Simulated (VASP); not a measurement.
# Si (P6_3/mmc) in VASP: single point with PBE

Aim: the single point of Si with PBE.

All numbers are computed with VASP 6.6.1; they aren't measurements. Logs are shortened: lines on timing, memory, paths and dates and some standing lists are left out, and cuts for length are marked.

## 1. The cell of the first run

The structure is hexagonal, space group P6_3/mmc (No. 194). Conventional cell: a = 6.941 Å, b = 6.941 Å, c = 3.912 Å, α = 90.00°, β = 90.00°, γ = 120.00°. Within 3.1 Å of Si (site symmetry mm2) lie 4 Si at 2.33 to 2.37 Å.

This isn't the form of Si at room conditions, which is diamond.

## 2. Single point, PBE

POSCAR reads:

```
Si
1.0
    6.9405414892      0.0000000000      0.0000000000
   -3.4702707446      6.0106852456      0.0000000000
    0.0000000000      0.0000000000      3.9116869913
Si
6
Direct
    0.8940800026      0.4470400013      0.2500000000
    0.4470400013      0.8940800026      0.7500000000
    0.4470400013      0.5529599987      0.7500000000
    0.1059199974      0.5529599987      0.7500000000
    0.5529599987      0.4470400013      0.2500000000
    0.5529599987      0.1059199974      0.2500000000
```

INCAR.step1 reads:

```
PREC = Accurate
ENCUT = 520
EDIFF = 1E-6
ISMEAR = 0
SIGMA = 0.1
LREAL = False
LASPH = True
NELM = 100
ALGO = Normal
ISIF = 2
LWAVE = False
LCHARG = True
GGA = PE
NBANDS = 21
```

KPOINTS.step1 reads:

```
regular mesh
0
Gamma
  6 6 10
```

INCAR.step2 reads:

```
PREC = Accurate
ENCUT = 520
EDIFF = 1E-6
ISMEAR = -5
SIGMA = 0.1
LREAL = False
LASPH = True
NELM = 100
ALGO = Normal
ISIF = 2
LWAVE = False
LCHARG = False
GGA = PE
LORBIT = 10
NBANDS = 21
NEDOS = 1001
ICHARG = 11
```

KPOINTS.step2 reads:

```
regular mesh
0
Gamma
  9 9 15
```

Potentials or basis: VASP PAW PBE potentials, release 64 (Si).

Launch:

```console
$ cat potpaw_PBE.64/Si/POTCAR > POTCAR
$ cp INCAR.step1 INCAR
$ cp KPOINTS.step1 KPOINTS
$ mpirun -np 1 vasp_std > vasp.out
$ cp INCAR.step2 INCAR
$ cp KPOINTS.step2 KPOINTS
$ mpirun -np 1 vasp_std > vasp.out
```

OUTCAR:

```text
PREC = Accurate
   ENCUT = 520
   EDIFF = 1E-6
   ISMEAR = -5
   LREAL = False
   LASPH = True
   NELM = 100
   ISIF = 2
   GGA = PE
   LORBIT = 10
   ICHARG = 11

 ion  position               nearest neighbor table
   1  0.894  0.447  0.250-   4 2.33   4 2.33   6 2.37   5 2.37
   2  0.447  0.894  0.750-   6 2.33   6 2.33   3 2.37   4 2.37
   3  0.447  0.553  0.750-   5 2.33   5 2.33   2 2.37   4 2.37
   4  0.106  0.553  0.750-   1 2.33   1 2.33   2 2.37   3 2.37
   5  0.553  0.447  0.250-   3 2.33   3 2.33   6 2.37   1 2.37
   6  0.553  0.106  0.250-   2 2.33   2 2.33   5 2.37   1 2.37

  LATTYP: Found a hexagonal cell.
 ALAT       =     6.9405414892
 C/A-ratio  =     0.5635996842

  Lattice vectors:

 A1 = (   6.9405414892,   0.0000000000,   0.0000000000)
 A2 = (  -3.4702707446,   6.0106852456,   0.0000000000)
 A3 = (   0.0000000000,   0.0000000000,   3.9116869913)

Analysis of symmetry for initial positions (statically):
=====================================================================
 Subroutine PRICEL returns:
 Original cell was already a primitive cell.

 Routine SETGRP: Setting up the symmetry group for a
 hexagonal supercell.

 Subroutine GETGRP returns: Found 24 space group operations
 (whereof 12 operations were pure point group operations)
 out of a pool of 24 trial point group operations.

The static configuration has the point symmetry D_3d.
 The point group associated with its full space group is D_6h.

Analysis of symmetry for dynamics (positions and initial velocities):
=====================================================================
 Subroutine PRICEL returns:
 Original cell was already a primitive cell.

 Routine SETGRP: Setting up the symmetry group for a
 hexagonal supercell.

 Subroutine GETGRP returns: Found 24 space group operations
 (whereof 12 operations were pure point group operations)
 out of a pool of 24 trial point group operations.

The dynamic configuration has the point symmetry D_3d.
 The point group associated with its full space group is D_6h.

 Subroutine INISYM returns: Found 24 space group operations
 (whereof 12 operations are pure point group operations),
 and found     1 'primitive' translations

----------------------------------------------------------------------------------------

                                     Primitive cell

  volume of cell :     163.1855

  direct lattice vectors                    reciprocal lattice vectors
     6.940541489  0.000000000  0.000000000     0.144080977  0.083185191  0.000000000
    -3.470270745  6.010685246  0.000000000     0.000000000  0.166370382  0.000000000
     0.000000000  0.000000000  3.911686991     0.000000000  0.000000000  0.255644177

  length of vectors
     6.940541489  6.940541489  3.911686991     0.166370382  0.166370382  0.255644177

  position of ions in fractional coordinates (direct lattice)
     0.894080003  0.447040001  0.250000000
     0.447040001  0.894080003  0.750000000
     0.447040001  0.552959999  0.750000000
     0.105919997  0.552959999  0.750000000
     0.552959999  0.447040001  0.250000000
     0.552959999  0.105919997  0.250000000

  ion indices of the primitive-cell ions
   primitive index   ion index
                 1           1
                 2           2
                 3           3
                 4           4
                 5           5
                 6           6

----------------------------------------------------------------------------------------

 KPOINTS: regular mesh

Automatic generation of k-mesh.
 Grid dimensions read from file:
 generate k-points for:    9    9   15

 Generating k-lattice:

  Cartesian coordinates                     Fractional coordinates (reciprocal lattice)
     0.016008997  0.009242799  0.000000000     0.111111111 -0.000000000  0.000000000
     0.000000000  0.018485598  0.000000000     0.000000000  0.111111111  0.000000000
     0.000000000  0.000000000  0.017042945     0.000000000  0.000000000  0.066666667

  Length of vectors
     0.018485598  0.018485598  0.017042945

  Shift w.r.t. Gamma in fractional coordinates (k-lattice)
     0.000000000  0.000000000  0.000000000

 TETIRR: Found   1191 inequivalent tetrahedra from     7290

 Subroutine IBZKPT returns following result:
 ===========================================

 Found     96 irreducible k-points:

 Following reciprocal coordinates:
            Coordinates               Weight
  0.000000  0.000000  0.000000      1.000000
  0.111111  0.000000  0.000000      6.000000
  0.222222  0.000000  0.000000      6.000000
  0.333333  0.000000  0.000000      6.000000
  0.444444  0.000000  0.000000      6.000000
  0.111111  0.111111  0.000000      6.000000
[... 16 lines left out ...]
  0.333333  0.222222  0.066667     24.000000
  0.333333  0.333333  0.066667      4.000000
 [... further k-points ...]
   k-points           NKPTS =     96   k-points in BZ     NKDIM =     96   number of bands    NBANDS=     21
   number of dos      NEDOS =   1001   number of ions     NIONS =      6
   total plane-waves  NPLWV =  87480
   dimension x,y,z NGX =    54 NGY =   54 NGZ =   30
   dimension x,y,z NGXF=   108 NGYF=  108 NGZF=   60
   ions per type =               6
   NGX,Y,Z   is equivalent  to a cutoff of  12.93, 12.93, 12.75 a.u.
   NGXF,Y,Z  is equivalent  to a cutoff of  25.87, 25.87, 25.50 a.u.
 SYSTEM =  unknown system
   PREC   = accura    normal or accurate (medium, high low for compatibility)
   ISTART =      0    job   : 0-new  1-cont  2-samecut
   ICHARG =     11    charge: 1-file 2-atom 10-const
   ISPIN  =      1    spin polarized calculation?
   LNONCOLLINEAR =      F non collinear calculations
   LSORBIT =      F    spin-orbit coupling
   LASPH  =      T    aspherical Exc in radial PAW
   ENCUT  =  520.0 eV  38.22 Ry    6.18 a.u.  12.90 12.90  7.27*2*pi/ulx,y,z
   NELM   =    100;   NELMIN=  2; NELMDL=  0     # of ELM steps
   EDIFF  = 0.1E-05   stopping-criterion for ELM
   LREAL  =      F    real-space projection
   EDIFFG = 0.1E-04   stopping-criterion for IOM
   NSW    =      0    number of steps for IOM
   IBRION =     -1    ionic relax: 0-MD 1-quasi-New 2-CG
   NFREE  =      0    steps in history (QN), initial steepest desc. (CG)
   ISIF   =      2    stress and relaxation
   ISYM   =      2    0-nonsym 1-usesym 2-fastsym
   POTIM  = 0.5000    time-step for ionic-motion
   TEBEG  =    0.0;   TEEND  =   0.0 temperature during run
   PSTRESS=    0.0 pullay stress
   NELECT =      24.0000    total number of electrons
   NUPDOWN=      -1.0000    fix difference up-down
   EMIN   =  10.00;   EMAX   =-10.00  energy-range for DOS
   EFERMI =   0.00;   METHOD = LEGACY
   ISMEAR =    -5;   SIGMA  =   0.10  broadening in eV -4-tet -1-fermi 0-gaus
   EFERMI_NEDOS =   21; number of points for ismear=-14 and -15
   IALGO  =     38    algorithm
   IMIX   =      4    mixing-type and parameters
     AMIX     =   0.40;   BMIX     =  1.00
     AMIX_MAG =   1.60;   BMIX_MAG =  1.00
  volume/ion in A,a.u.               =      27.20       183.54
  Fermi-wavevector in a.u.,A,eV,Ry     =   0.864141  1.632990 10.160017  0.746740
  Thomas-Fermi vector in A             =   1.982195
   LORBIT       =     10    0 simple, 1 ext, 2 COOP (PROOUT), +10 PAW based schemes
   GGA     = PE    functional components
   LHFCALC =     F    Hartree Fock is set to
   AEXX    =    0.0000 exact exchange contribution
   IVDW    =     0    specifies the selected vdW correction
   LEPSILON=     F    determine dielectric tensor
   LRPA    =     F    only Hartree local field effects (RPA)
 non-spin polarized calculation
 Fermi weights with tetrahedron method with Bloechl corrections
  energy-cutoff  :      520.00
  volume of cell :      163.19
 maximum number of plane-waves:      4428
 NGX is ok and might be reduce to    54

 number of electron      23.9999998 magnetization

 Free energy of the ion-electron system (eV)
  ---------------------------------------------------
  ext. energy  EPLUGINS =         0.00000000
  ---------------------------------------------------
  free energy    TOTEN  =       -30.57833403 eV

  energy without entropy =      -30.57833403  energy(sigma->0) =      -30.57833403

 E-fermi :   3.6333     XC(G=0):  -7.7277

 val. band max:        3.6181958510   @ k =   0.0000   0.0000   0.0000
 cond. band min:       3.7562097507   @ k =   0.0000   0.0000   0.0000
 fundamental gap:      0.1380138996
 Fermi energy:         3.6333012723

 k-point     1 :       0.0000    0.0000    0.0000
  band No.  band energies     occupation
      1      -8.6564      2.00000
      2      -5.9562      2.00000
      3      -5.7395      2.00000
      4      -5.7395      2.00000
      5      -0.9069      2.00000
      6      -0.9069      2.00000
[... 13 lines left out ...]
     20       6.0261      0.00000
     21       8.9910      0.00000

 k-point     2 :       0.1111    0.0000    0.0000
  band No.  band energies     occupation
      1      -8.6236      2.00000
      2      -6.3839      2.00000
      3      -5.7454      2.00000
      4      -5.2760      2.00000
      5      -1.0663      2.00000
      6      -0.8333      2.00000
[... 13 lines left out ...]
     20       6.2144      0.00000
     21       8.9026      0.00000

 k-point     3 :       0.2222    0.0000    0.0000
  band No.  band energies     occupation
      1      -8.5277      2.00000
      2      -6.8526      2.00000
      3      -5.7602      2.00000
      4      -4.7060      2.00000
      5      -1.4100      2.00000
      6      -0.6193      2.00000
[... 13 lines left out ...]
     20       6.8001      0.00000
     21       8.5827      0.00000
[... 457 lines left out ...]
 k-point    23 :       0.3333    0.2222    0.0667
  band No.  band energies     occupation
      1      -8.0826      2.00000
      2      -7.6633      2.00000
      3      -5.7709      2.00000
      4      -3.4302      2.00000
      5      -2.5084      2.00000
      6       0.3222      2.00000
[... 13 lines left out ...]
     20       7.4628      0.00000
     21       7.9099      0.00000

 k-point    24 :       0.3333    0.3333    0.0667
  band No.  band energies     occupation
      1      -7.8868      2.00000
      2      -7.8868      2.00000
      3      -5.7797      2.00000
      4      -2.9687      2.00000
      5      -2.9687      2.00000
      6       0.3508      2.00000
[... 13 lines left out ...]
     20       7.6603      0.00000
     21       8.1762      0.00000

 [... further k-points ...]
[... 5 lines left out ...]
  --------------------------------------------------------------------------------------
  -------------------------------------------------------------------------------------
  Total        0.0041914      0.0041914     -0.1074046      0.0000000      0.0000000      0.0000000
  in kB        0.0411521      0.0411521     -1.0545131      0.0000000      0.0000000      0.0000000
  external PRESSURE =      -0.3240696 kB  Pullay stress =       0.0000000 kB

 VOLUME and BASIS-vectors are now :
 -----------------------------------------------------------------------------
  energy-cutoff  :      520.00
  volume of cell :      163.19
      direct lattice vectors                 reciprocal lattice vectors
     6.940541489  0.000000000  0.000000000     0.144080977  0.083185191  0.000000000
    -3.470270745  6.010685246  0.000000000     0.000000000  0.166370382  0.000000000
     0.000000000  0.000000000  3.911686991     0.000000000  0.000000000  0.255644177

 POSITION                                       TOTAL-FORCE (eV/Angst)
 -----------------------------------------------------------------------------------
      4.65405      2.68702      0.97792         0.004043      0.002334      0.000000
      0.00000      5.37403      2.93377        -0.000000      0.004668     -0.000000
      1.18378      3.32367      2.93377         0.004043     -0.002334      0.000000
     -1.18378      3.32367      2.93377        -0.004043     -0.002334     -0.000000
      2.28649      2.68702      0.97792        -0.004043      0.002334     -0.000000
      3.47027      0.63665      0.97792        -0.000000     -0.004668      0.000000
 -----------------------------------------------------------------------------------
    total drift:                                0.000000     -0.000000     -0.000000

  FREE ENERGIE OF THE ION-ELECTRON SYSTEM (eV)
  ---------------------------------------------------
  free  energy   TOTEN  =       -30.5783340257 eV

  energy  without entropy=      -30.5783340257  energy(sigma->0) =      -30.57833403

 total charge

# of ion       s       p       d       tot
------------------------------------------
    1        0.755   0.918   0.000   1.672
    2        0.755   0.918   0.000   1.672
    3        0.755   0.918   0.000   1.672
    4        0.755   0.918   0.000   1.672
    5        0.755   0.918   0.000   1.672
    6        0.755   0.918   0.000   1.672
--------------------------------------------------
tot          4.528   5.505   0.000  10.034
```

It took 3 min on 1 thread of AMD EPYC 9R45 (Zen 5), shared host; peak memory 0.37 GiB.

What came out:

```
Valence electrons inside the program's atomic spheres : Si 1.67
```
